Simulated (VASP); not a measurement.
# Bi (Im-3m) in VASP: notebook, part 2 of 2

VASP 6.6.1. The steps go on from the part before.

**3. Single point, r2SCAN**

This run uses another cell than the first one, of 31.08 Å³/atom.

POSCAR

```
Bi
1.0
   -1.9806769385      1.9806769385      1.9806769385
    1.9806769385     -1.9806769385      1.9806769385
    1.9806769385      1.9806769385     -1.9806769385
Bi
1
Direct
    0.0000000000      0.0000000000      0.0000000000
```

INCAR.step1

```
PREC = Accurate
ENCUT = 520
ISMEAR = 1
SIGMA = 0.2
LREAL = False
LASPH = True
NELM = 100
NBANDS = 14
GGA = PE
ALGO = Normal
EDIFF = 1E-4
LWAVE = True
LCHARG = False
```

INCAR.step2

```
PREC = Accurate
ENCUT = 520
EDIFF = 1E-6
ISMEAR = 1
SIGMA = 0.2
LREAL = False
LASPH = True
NELM = 100
ALGO = Normal
ISIF = 2
LWAVE = False
LCHARG = False
METAGGA = R2SCAN
LMIXTAU = True
NBANDS = 14
ISTART = 1
```

KPOINTS

```
regular mesh
0
Gamma
  16 16 16
```

Potentials or basis: VASP PAW PBE potentials, release 64 (Bi_d).

On the command line:

```sh
> cat potpaw_PBE.64/Bi_d/POTCAR > POTCAR
> cp INCAR.step1 INCAR
> mpirun -np 1 vasp_std > vasp.out
> cp INCAR.step2 INCAR
> mpirun -np 1 vasp_std > vasp.out
```

Run time: 97 s. Hardware: 1 thread of Intel Xeon 6975P-C (Granite Rapids), shared host; peak memory 0.2 GiB.

It converged, with:

* Free energy: -58.2691 eV
* Pressure: 0.0 GPa
* Band gap on the k mesh: zero (an odd number of electrons rules out a gap without spin polarisation)

Levels at points of the mesh, in eV from the Fermi level:
| k point | band 4 | band 5 | band 6 | band 7 | band 8 | band 9 | band 10 | band 11 |
| --- | --- | --- | --- | --- | --- | --- | --- | --- |
| (0.00, 0.00, 0.00) | -23.60 | -23.60 | -14.13 | 5.35 | 5.35 | 5.35 | 10.14 | 11.28 |
| (0.50, 0.00, 0.00) | -23.61 | -23.51 | -10.87 | -5.31 | 1.57 | 3.72 | 6.57 | 8.00 |
| (0.50, 0.50, 0.50) | -23.53 | -23.53 | -8.56 | -1.98 | -1.98 | -1.98 | 4.01 | 4.01 |

Caveat: the PAW data sets were made with another functional, which shifts forces and pressure a little; spin-orbit coupling is left out, which moves the levels of the heavy elements.

**4. Relaxation of cell and atoms, LDA**

This run uses another cell than the first one, of 29.96 Å³/atom.

INCAR

```
PREC = Accurate
ENCUT = 600
EDIFF = 1E-6
ISMEAR = 1
SIGMA = 0.2
LREAL = F
LASPH = T
NELM = 80
ALGO = Normal
ISIF = 3
LWAVE = F
LCHARG = F
GGA = CA
IBRION = 2
NSW = 80
EDIFFG = -0.001
```

KPOINTS is that of step 3.

POSCAR

```
Bi
1.0
   -1.9566249625      1.9566249625      1.9566249625
    1.9566249625     -1.9566249625      1.9566249625
    1.9566249625      1.9566249625     -1.9566249625
Bi
1
Direct
    0.0000000000      0.0000000000      0.0000000000
```

Potentials or basis: VASP PAW LDA potentials, release 64 (Bi_d).

On the command line:

```sh
> cat potpaw_LDA.64/Bi_d/POTCAR > POTCAR
> mpirun -np 1 vasp_std > vasp.out
```

It took 4.1 min on 1 thread of Intel Xeon 6975P-C (Granite Rapids), shared host; peak memory 0.19 GiB.

It converged, with:

```
Free energy                           : -4.4659 eV
Relaxed volume                        : 29.34 Å³/atom
Relaxed cell                          : a = 3.365 Å, b = 3.365 Å, c = 3.365 Å, α = 109.47°, β = 109.47°, γ = 109.47°
Space group after relaxing (to 0.1 Å) : Im-3m (No. 229)
Energy gained by relaxing             : 2.6 meV/atom
Ionic steps                           : 34
Pressure after relaxing               : 0.0 GPa
Band gap on the k mesh                : zero (an odd number of electrons rules out a gap without spin polarisation)
```

The path:
```
step  energy change (eV)  largest force (eV/Å)  pressure (GPa)  volume (Å³)
   1              0.0000                0.0000           -1.26        29.96
   2             -0.0016                0.0000            0.83        28.95
   3             -0.0026                0.0000           -0.01        29.33
   4             -0.0026                0.0000           -0.01        29.32
   5             -0.0023                0.0000            0.44        29.13
   6             -0.0026                0.0000            0.05        29.30
   7             -0.0026                0.0000            0.09        29.34
   8             -0.0025                0.0000           -0.29        29.45
   9             -0.0026                0.0000           -0.06        29.37
  10             -0.0026                0.0000           -0.09        29.36
  11             -0.0026                0.0000           -0.07        29.35
  12             -0.0026                0.0000           -0.04        29.34
  13             -0.0026                0.0000           -0.09        29.34
  14             -0.0026                0.0000           -0.06        29.34
  15             -0.0026                0.0000           -0.06        29.31
  16             -0.0025                0.0000            0.27        29.22
  17             -0.0026                0.0000            0.06        29.29
  18             -0.0026                0.0000            0.09        29.30
  19             -0.0026                0.0000            0.06        29.31
  20             -0.0026                0.0000            0.10        29.31
  21             -0.0026                0.0000            0.08        29.31
  22             -0.0026                0.0000            0.07        29.33
  23             -0.0025                0.0000            0.05        29.41
  24             -0.0022                0.0000           -0.47        29.55
  25             -0.0025                0.0000           -0.16        29.42
  26             -0.0025                0.0000           -0.21        29.41
  27             -0.0025                0.0000           -0.19        29.39
  28             -0.0026                0.0000           -0.18        29.35
  29             -0.0025                0.0000            0.18        29.26
  30             -0.0026                0.0000            0.20        29.30
  31             -0.0026                0.0000            0.08        29.33
  32             -0.0026                0.0000            0.01        29.33
  33             -0.0026                0.0000            0.03        29.33
  34             -0.0026                0.0000            0.00        29.34
```

Final structure:
```xyz
1
Lattice="-1.9430 1.9430 1.9430 1.9430 -1.9430 1.9430 1.9430 1.9430 -1.9430" Properties=species:S:1:pos:R:3 pbc="T T T"
Bi    0.0000    0.0000    0.0000
```

Levels at points of the mesh, in eV from the Fermi level:
```csv
k point,band 3,band 4,band 5,band 6,band 7,band 8,band 9,band 10,band 11
"(0.00, 0.00, 0.00)",-23.01,-22.85,-22.85,-13.94,5.50,5.50,5.50,10.04,10.55
"(0.50, 0.00, 0.00)",-22.86,-22.86,-22.75,-10.56,-5.40,1.66,3.60,6.28,7.80
"(0.50, 0.50, 0.50)",-22.77,-22.77,-22.77,-8.19,-1.93,-1.93,-1.93,3.57,3.57
```

Caveat: spin-orbit coupling is left out, which moves the levels of the heavy elements.

**5. Relaxation of cell and atoms, r2SCAN**

This run uses another cell than the first one, of 29.96 Å³/atom.

POSCAR is that of step 4.

INCAR.step1

```
SYSTEM = Bi
PREC = Accurate
ENCUT = 600
ISMEAR = 1
SIGMA = 0.2
LREAL = .FALSE.
LASPH = .TRUE.
NELM = 80
GGA = PE
ALGO = Normal
EDIFF = 1E-4
LWAVE = .TRUE.
LCHARG = .FALSE.
```

INCAR.step2

```
SYSTEM = Bi
PREC = Accurate
ENCUT = 600
EDIFF = 1E-6
ISMEAR = 1
SIGMA = 0.2
LREAL = .FALSE.
LASPH = .TRUE.
NELM = 80
ALGO = Normal
ISIF = 3
LWAVE = .FALSE.
LCHARG = .FALSE.
METAGGA = R2SCAN
LMIXTAU = .TRUE.
IBRION = 2
NSW = 80
EDIFFG = -0.001
ISTART = 1
```

KPOINTS

```
regular mesh
0
G
  16 16 16
  0 0 0
```

Potentials or basis: VASP PAW PBE potentials, release 64 (Bi_d).

On the command line:

```sh
> cat potpaw_PBE.64/Bi_d/POTCAR > POTCAR
> cp INCAR.step1 INCAR
> mpirun -np 1 vasp_std > vasp.out
> cp INCAR.step2 INCAR
> mpirun -np 1 vasp_std > vasp.out
```

It took 13 min on 1 thread of Intel Xeon 6975P-C (Granite Rapids), shared host; peak memory 0.22 GiB.

The run converged. Its results:

| Item | Value |
| --- | --- |
| Free energy | -58.2689 eV |
| Relaxed volume | 31.10 Å³/atom |
| Relaxed cell | a = 3.431 Å, b = 3.431 Å, c = 3.431 Å, α = 109.47°, β = 109.47°, γ = 109.47° |
| Space group after relaxing (to 0.1 Å) | Im-3m (No. 229) |
| Energy gained by relaxing | 7.6 meV/atom |
| Ionic steps | 23 |
| Pressure after relaxing | 0.0 GPa |
| Band gap on the k mesh | zero (an odd number of electrons rules out a gap without spin polarisation) |

The path:
```
step  energy change (eV)  largest force (eV/Å)  pressure (GPa)  volume (Å³)
   1              0.0000                0.0000            2.20        29.96
   2             -0.0051                0.0000           -1.12        31.78
   3             -0.0076                0.0000           -0.01        31.10
   4             -0.0076                0.0000            0.05        31.08
   5             -0.0076                0.0000            0.06        31.08
   6             -0.0076                0.0000            0.03        31.08
   7             -0.0076                0.0000            0.04        31.08
   8             -0.0076                0.0000            0.04        31.08
   9             -0.0076                0.0000            0.04        31.08
  10             -0.0076                0.0000            0.05        31.08
  11             -0.0076                0.0000            0.06        31.09
  12             -0.0076                0.0000            0.02        31.09
  13             -0.0076                0.0000            0.02        31.09
  14             -0.0076                0.0000            0.03        31.11
  15             -0.0076                0.0000           -0.05        31.13
  16             -0.0076                0.0000           -0.02        31.11
  17             -0.0076                0.0000           -0.02        31.11
  18             -0.0076                0.0000           -0.02        31.11
  19             -0.0076                0.0000           -0.05        31.11
  20             -0.0076                0.0000           -0.04        31.11
  21             -0.0076                0.0000           -0.01        31.10
  22             -0.0076                0.0000           -0.04        31.10
  23             -0.0076                0.0000            0.00        31.10
```

Final structure:
```
Bi
1.0
    -1.98101    1.98101    1.98101
     1.98101   -1.98101    1.98101
     1.98101    1.98101   -1.98101
Bi
1
Direct
  0.00000 0.00000 0.00000
```

Levels at points of the mesh, in eV from the Fermi level:
```tsv
k point	band 3	band 4	band 5	band 6	band 7	band 8	band 9	band 10	band 11
(0.00, 0.00, 0.00)	-23.75	-23.60	-23.60	-14.13	5.35	5.35	5.35	10.13	11.28
(0.50, 0.00, 0.00)	-23.61	-23.61	-23.51	-10.87	-5.31	1.57	3.72	6.57	8.00
(0.50, 0.50, 0.50)	-23.53	-23.53	-23.53	-8.56	-1.98	-1.98	-1.98	4.01	4.01
```

Caveat: the PAW data sets were made with another functional, which shifts forces and pressure a little; spin-orbit coupling is left out, which moves the levels of the heavy elements.

**6. Overview**

| task | level | potentials or basis | cell | cutoff (eV) | gap on the mesh (eV) | pressure (GPa) | relaxed volume (Å³/atom) |
| --- | --- | --- | --- | --- | --- | --- | --- |
| single point | LDA | VASP PAW LDA potentials, release 64 (Bi_d) | a = 3.362 Å, angles 109.5°, 1 atom | 520 | none | 0.1 | - |
| single point | r2SCAN | VASP PAW PBE potentials, release 64 (Bi_d) | a = 3.431 Å, angles 109.5°, 1 atom | 520 | none | 0.0 | - |
| relaxation of cell and atoms | LDA | VASP PAW LDA potentials, release 64 (Bi_d) | relaxed from a = 3.389 Å, angles 109.5°, 1 atom | 600 | none | 0.0 | 29.34 |
| relaxation of cell and atoms | r2SCAN | VASP PAW PBE potentials, release 64 (Bi_d) | relaxed from a = 3.389 Å, angles 109.5°, 1 atom | 600 | none | 0.0 | 31.10 |

Alike in all rows: no spin polarisation; k mesh 16 × 16 × 16; smearing methfessel-paxton 0.2 eV.

Caveats: spin-orbit coupling is left out, which moves the levels of the heavy elements; the PAW data sets were made with another functional, which shifts forces and pressure a little (at least some runs).

Total energies depend on the potentials used, so only differences within one code and one set of settings carry meaning.
